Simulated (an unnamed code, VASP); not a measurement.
# Cross-check of BP between VASP and the unnamed code, part 2 of 2

Aim: how closely do two programs agree when they are given the same cell, functional and k mesh? The structure shown comes from an earlier run, which isn't shown and may have moved the atoms alone. Other levels of theory on this material are compared in a session of their own.

VASP 6.6.1 and the unnamed code.

So far: The starting structure; the unnamed code: elastic constants, LDA.

### 3. VASP: elastic constants, LDA

Level of this step: LDA; plane waves and PAW (B, P) (VASP).

The same cell, functional (in two slightly different forms), mesh and smearing now go to VASP, with its own data sets.

Lines of VASP's logs that name or quote its potential files are left out.

File INCAR:

```
SYSTEM = BP
PREC = Accurate
ENCUT = 500
EDIFF = 1E-08
NELM = 120
ISMEAR = 0
SIGMA = 0.02
LREAL = .FALSE.
ALGO = Normal
GGA = CA
NBANDS = 10
LORBIT = 11
LWAVE = .FALSE.
LCHARG = .FALSE.
ISIF = 3
IBRION = 6
NFREE = 2
POTIM = 0.015
NSW = 1
LASPH = .TRUE.
GGA_COMPAT = .FALSE.
EFERMI = MIDGAP
KPAR = 2
```

File POSCAR:

```
BP
1.0
    0.0000000000      2.2453108095      2.2453108095
    2.2453108095      0.0000000000      2.2453108095
    2.2453108095      2.2453108095      0.0000000000
B P
1 1
Direct
    0.0000000000      0.0000000000      0.0000000000
    0.2500000000      0.2500000000      0.2500000000
```

File KPOINTS:

```
Automatic mesh
0
Gamma
8 8 8
0 0 0
```

The projector-augmented-wave data sets are B and P (LDA family, release 64).

Command:

```console
$ mpirun -np 2 vasp_std
```

Numbers of over 12 decimals in the logs are rounded to 6 here.

Output:

```text
[banner, memory and clock lines left out]
running    2 mpi-ranks, on    1 nodes
 distrk:  each k-point on    1 cores,    2 groups
 distr:  one band on    1 cores,    1 groups

 POSCAR found type information on POSCAR B P
 POSCAR found :  2 types and       2 ions
 LDA part: xc-table for (Slater(with rela. corr.)+CA(PZ))
 , standard interpolation
 POSCAR, INCAR and KPOINTS ok, starting setup
 FFT: planning ... GRIDC
 FFT: planning ... GRID_SOFT
 FFT: planning ... GRID
 WAVECAR not read
 entering main loop
       N       E                     dE             d eps       ncg     rms          rms(c)
DAV:   1     0.614240146401E+01    0.61424E+01   -0.38729E+03   580   0.695E+02
DAV:   2    -0.147938545237E+02   -0.20936E+02   -0.20129E+02   784   0.110E+02
DAV:   3    -0.152962171494E+02   -0.50236E+00   -0.50127E+00   764   0.154E+01
DAV:   4    -0.152979051403E+02   -0.16880E-02   -0.16878E-02   700   0.997E-01
DAV:   5    -0.152979124199E+02   -0.72796E-05   -0.72794E-05   720   0.661E-02    0.768E+00
DAV:   6    -0.145330991557E+02    0.76481E+00   -0.17765E+00   648   0.626E+00    0.406E+00
DAV:   7    -0.144101381920E+02    0.12296E+00   -0.29421E-01   726   0.291E+00    0.130E+00
DAV:   8    -0.143970603569E+02    0.13078E-01   -0.35435E-02   684   0.105E+00    0.244E-01
DAV:   9    -0.143970888179E+02   -0.28461E-04   -0.74477E-04   666   0.206E-01    0.160E-01
DAV:  10    -0.143970856527E+02    0.31652E-05   -0.13879E-04   640   0.713E-02    0.337E-02
DAV:  11    -0.143970875613E+02   -0.19086E-05   -0.67209E-06   718   0.139E-02    0.375E-02
DAV:  12    -0.143970872323E+02    0.32893E-06   -0.18803E-06   682   0.629E-03    0.882E-03
DAV:  13    -0.143970872396E+02   -0.72109E-08   -0.74706E-08   716   0.172E-03
   1 F= -.14397087E+02 E0= -.14397087E+02  d E =0.000000E+00
[... from here on, the cycles between the ionic steps are left out ...]
   2 F= -.14391248E+02 E0= -.14391248E+02  d E =0.000000E+00
   3 F= -.14391565E+02 E0= -.14391565E+02  d E =0.000000E+00
   4 F= -.14391248E+02 E0= -.14391248E+02  d E =0.000000E+00
   8 F= -.14393630E+02 E0= -.14393630E+02  d E =0.000000E+00
   9 F= -.14393630E+02 E0= -.14393630E+02  d E =0.000000E+00
  10 F= -.14393630E+02 E0= -.14393630E+02  d E =0.000000E+00
  11 F= -.14393630E+02 E0= -.14393630E+02  d E =0.000000E+00
  12 F= -.14393630E+02 E0= -.14393630E+02  d E =0.000000E+00
  13 F= -.14393630E+02 E0= -.14393630E+02  d E =0.000000E+00
  14 F= -.14394863E+02 E0= -.14394863E+02  d E =0.000000E+00
  15 F= -.14394863E+02 E0= -.14394863E+02  d E =0.000000E+00
  16 F= -.14394862E+02 E0= -.14394862E+02  d E =0.000000E+00
 Finite differences progress:
  Degree of freedom:   8/  8
  Displacement:        1/  2
  Total:              15/ 16
 bond charge predicted
       N       E                     dE             d eps       ncg     rms          rms(c)
DAV:   1    -0.143939398388E+02    0.92259E-03   -0.29106E-01  1902   0.303E+00    0.236E-01
DAV:   2    -0.143949601524E+02   -0.10203E-02   -0.12225E-02  2220   0.843E-01    0.125E-01
DAV:   3    -0.143948639206E+02    0.96232E-04   -0.17203E-04  2314   0.933E-02    0.269E-02
DAV:   4    -0.143948632049E+02    0.71575E-06   -0.16270E-05  2254   0.301E-02    0.524E-03
DAV:   5    -0.143948624080E+02    0.79689E-06   -0.22602E-06  2262   0.924E-03    0.165E-03
DAV:   6    -0.143948624219E+02   -0.13913E-07   -0.24472E-07  2206   0.333E-03    0.437E-04
DAV:   7    -0.143948624221E+02   -0.21373E-09   -0.46991E-09  1230   0.538E-04
  17 F= -.14394862E+02 E0= -.14394862E+02  d E =0.000000E+00
 Finite differences progress:
  Degree of freedom:   8/  8
  Displacement:        2/  2
  Total:              16/ 16
```

From OUTCAR (step 3):

```text
ion  position               nearest neighbor table
   1  0.000  0.000  0.000-   2 1.94   2 1.94   2 1.94   2 1.94
   2  0.250  0.250  0.250-   1 1.94   1 1.94   1 1.94   1 1.94

  LATTYP: Found a face centered cubic cell.
 ALAT       =     4.4906216190

 Subroutine GETGRP returns: Found 24 space group operations
 (whereof 24 operations were pure point group operations)

The static configuration has the point symmetry T_d .

 Found     29 irreducible k-points:

   k-points           NKPTS =     29   k-points in BZ     NKDIM =     29   number of bands    NBANDS=     10

   dimension x,y,z NGX =    24 NGY =   24 NGZ =   24
   dimension x,y,z NGXF=    48 NGYF=   48 NGZF=   48

   ENCUT  =  500.0 eV  36.75 Ry    6.06 a.u.   5.79  5.79  5.79*2*pi/ulx,y,z

   NELECT =       8.0000    total number of electrons

 k-points in reciprocal lattice and weights: Automatic mesh
   0.00000000  0.00000000  0.00000000       0.002
   0.12500000  0.00000000  0.00000000       0.016
   0.25000000  0.00000000  0.00000000       0.016
   0.37500000  0.00000000  0.00000000       0.016
   0.50000000  0.00000000  0.00000000       0.008
   0.12500000  0.12500000  0.00000000       0.012
   0.25000000  0.12500000  0.00000000       0.047
   0.37500000  0.12500000  0.00000000       0.047
   0.50000000  0.12500000  0.00000000       0.047
[...]
-0.37500000  0.50000000  0.12500000       0.023
  -0.25000000  0.50000000  0.25000000       0.012

 average (electrostatic) potential at core
       1 -29.5493       2 -81.9009

 E-fermi :   8.4370

 k-point     1 :       0.0000    0.0000    0.0000
  band No.  band energies     occupation
      1      -7.8843      2.00000
      2       7.6689      2.00000
      3       7.7878      2.00000
      4       7.9045      2.00000
      5      11.1369      0.00000
      6      11.2136      0.00000
      7      11.2934      0.00000
      8      15.6390      0.00000
      9      19.2658      0.00000
    ...

 k-point     2 :       0.1250    0.0000    0.0000
  band No.  band energies     occupation
      1      -7.5961      2.00000
      2       5.8664      2.00000
      3       7.3105      2.00000
      4       7.4458      2.00000
      5      11.7586      0.00000
      6      11.7792      0.00000
      7      11.8840      0.00000
      8      16.3468      0.00000
      9      19.0704      0.00000
    ...

 k-point     3 :       0.2500    0.0000    0.0000
  band No.  band energies     occupation
      1      -6.7488      2.00000
      2       2.8418      2.00000
      3       6.6048      2.00000
      4       6.7283      2.00000
      5      11.9280      0.00000
      6      12.5318      0.00000
      7      12.6690      0.00000
      8      17.5611      0.00000
      9      18.7615      0.00000
    ...

  Total       -0.0143318     -0.0101877     -0.0101877      0.0000000      0.1206832      0.0000000
  in kB       -1.0142683     -0.7209887     -0.7209887      0.0000000      8.5407917      0.0000000
  external PRESSURE =      -0.8187486 kB  Pullay stress =       0.0000000 kB

  energy-cutoff  :      500.00
  volume of cell :       22.64
      direct lattice vectors                 reciprocal lattice vectors
     0.000000000  2.245310809  2.245310809    -0.222686319  0.222686319  0.222686319
     2.245310809  0.000000000  2.245310809     0.222686319 -0.222686319  0.222686319
     2.245310809  2.245310809  0.000000000     0.222686319  0.222686319 -0.222686319

 POSITION                                       TOTAL-FORCE (eV/Angst)
 -----------------------------------------------------------------------------------
      0.00000      0.00000      0.00000        -0.296544      0.000000      0.000000
      1.10766      1.12266      1.12266         0.296544     -0.000000     -0.000000
 -----------------------------------------------------------------------------------
    total drift:                                0.000080     -0.000000     -0.000000

  FREE ENERGIE OF THE ION-ELECTRON SYSTEM (eV)
  ---------------------------------------------------
  free  energy   TOTEN  =       -14.3948624221 eV

  energy  without entropy=      -14.3948624221  energy(sigma->0) =      -14.39486242

  SYMMETRIZED ELASTIC MODULI (kBar)
 Direction    XX          YY          ZZ          XY          YZ          ZX
 --------------------------------------------------------------------------------
 XX        3573.6507    838.2983    838.2983     -0.0000      0.0000     -0.0000
 YY         838.2983   3573.6507    838.2983     -0.0000     -0.0000      0.0000
 ZZ         838.2983    838.2983   3573.6507     -0.0000     -0.0000     -0.0000
 XY          -0.0000     -0.0000     -0.0000   2176.0251      0.0000      0.0000
 YZ           0.0000     -0.0000     -0.0000      0.0000   2176.0251      0.0000
 ZX          -0.0000      0.0000     -0.0000      0.0000      0.0000   2176.0251
 --------------------------------------------------------------------------------

 Eigenvectors and eigenvalues of the dynamical matrix
 ----------------------------------------------------

   1 f  =   24.553809 THz   154.276129 2PiTHz  819.026894 cm-1   101.546347 meV
             X         Y         Z           dx          dy          dz
      0.000000  0.000000  0.000000     0.000000    0.860959    0.000000
      1.122655  1.122655  1.122655     0.000000   -0.508675    0.000000

   2 f  =   24.553809 THz   154.276129 2PiTHz  819.026894 cm-1   101.546347 meV
             X         Y         Z           dx          dy          dz
      0.000000  0.000000  0.000000     0.860959    0.000000    0.000000
      1.122655  1.122655  1.122655    -0.508675    0.000000    0.000000

   3 f  =   24.553809 THz   154.276129 2PiTHz  819.026894 cm-1   101.546347 meV
             X         Y         Z           dx          dy          dz
      0.000000  0.000000  0.000000     0.000000    0.000000    0.860959
      1.122655  1.122655  1.122655     0.000000    0.000000   -0.508675

   4 f/i=    0.000577 THz     0.003627 2PiTHz    0.019256 cm-1     0.002387 meV
             X         Y         Z           dx          dy          dz
      0.000000  0.000000  0.000000    -0.508675    0.000000    0.000000
      1.122655  1.122655  1.122655    -0.860959    0.000000    0.000000

   5 f/i=    0.000577 THz     0.003627 2PiTHz    0.019256 cm-1     0.002387 meV
             X         Y         Z           dx          dy          dz
      0.000000  0.000000  0.000000     0.000000   -0.508675    0.000000
      1.122655  1.122655  1.122655     0.000000   -0.860959    0.000000

   6 f/i=    0.000577 THz     0.003627 2PiTHz    0.019256 cm-1     0.002387 meV
             X         Y         Z           dx          dy          dz
      0.000000  0.000000  0.000000     0.000000    0.000000   -0.508675
      1.122655  1.122655  1.122655     0.000000    0.000000   -0.860959

 ELASTIC MODULI CONTR FROM IONIC RELAXATION (kBar)
 Direction    XX          YY          ZZ          XY          YZ          ZX
 --------------------------------------------------------------------------------
 XX          -0.0000     -0.0000     -0.0000      0.0000      0.0000      0.0000
 YY          -0.0000     -0.0000     -0.0000      0.0000      0.0000      0.0000
 ZZ          -0.0000     -0.0000     -0.0000      0.0000      0.0000      0.0000
 XY           0.0000      0.0000      0.0000   -231.9699     -0.0000      0.0000
 YZ           0.0000      0.0000      0.0000     -0.0000   -231.9699     -0.0000
 ZX           0.0000      0.0000      0.0000      0.0000     -0.0000   -231.9699
 --------------------------------------------------------------------------------

 TOTAL ELASTIC MODULI (kBar)
 Direction    XX          YY          ZZ          XY          YZ          ZX
 --------------------------------------------------------------------------------
 XX        3573.6507    838.2983    838.2983     -0.0000      0.0000     -0.0000
 YY         838.2983   3573.6507    838.2983     -0.0000     -0.0000      0.0000
 ZZ         838.2983    838.2983   3573.6507     -0.0000     -0.0000     -0.0000
 XY          -0.0000     -0.0000     -0.0000   1944.0552     -0.0000      0.0000
 YZ           0.0000     -0.0000     -0.0000     -0.0000   1944.0552     -0.0000
 ZX          -0.0000      0.0000     -0.0000      0.0000     -0.0000   1944.0552
 --------------------------------------------------------------------------------

 total charge
# of ion       s       p       d       tot
------------------------------------------
    1        0.668   1.320   0.000   1.988
    2        0.995   1.603   0.000   2.597
--------------------------------------------------
tot          1.663   2.922   0.000   4.585

[... 3 further parts left out ...]
```

CONTCAR:

```
BP
   1.00000000000000
     0.0000000000000000    2.2453108094999998    2.2453108094999998
     2.2453108094999998    0.0000000000000000    2.2453108094999998
     2.2453108094999998    2.2453108094999998    0.0000000000000000
  B               P
     1     1
Direct
     0.0000000000000000    0.0000000000000000    0.0000000000000000
     0.2533402947904884    0.2466597052095117    0.2466597052095116
```

Levels, forces or a CONTCAR printed for this step are those of its last displaced cell, not of the structure at rest.

### 4. Comparison

Known differences besides the potentials themselves: the two LDA forms differ slightly; the cutoff is 420 eV in the unnamed code and 500 eV in VASP; VASP's log shows a relativistic correction to its local exchange, the unnamed code's none; VASP takes each elastic constant from one size of strain, the unnamed code from those that its log lists. Total energies have different zeros and are not compared.

The two programs side by side:

| quantity | unnamed code | VASP | difference |
| --- | --- | --- | --- |
| C11 (GPa) | 357.6 | 357.4 | +0.08 % |
| C22 (GPa) | 357.6 | 357.4 | +0.08 % |
| C33 (GPa) | 357.6 | 357.4 | +0.08 % |
| C12 (GPa) | 84.3 | 83.8 | +0.56 % |
| C13 (GPa) | 84.3 | 83.8 | +0.56 % |
| C23 (GPa) | 84.3 | 83.8 | +0.56 % |
| C44 (GPa) | 194.0 | 194.4 | -0.22 % |
| C55 (GPa) | 194.0 | 194.4 | -0.22 % |
| C66 (GPa) | 194.0 | 194.4 | -0.22 % |

### 5. What came out

```yaml
difference_in_c12_elastic_constants_lda: 0.56 %
```

What this shows: The difference in C12 is 0.56 % (elastic constants, LDA), within the 5 % picked in this series as the mark of a large difference. 6 further pairs of this series are not shown here. How closely two codes agree says nothing of how well the functional describes the real material.

[Lines on the potential files, build, host, timing and source positions are cut from VASP's logs without a mark.]

[Logs are printed without paths, hosts, clocks, repeated set-up lines and the standing remarks that a program may print on its own settings, such as how far it seeks lower states.]

[Hosts, paths, dates, database ids (printed as entryN), source tags and the programs' standing remarks are cut or masked in the printed files.]

[VASP runs that did not converge can be left out without a line of their own.]
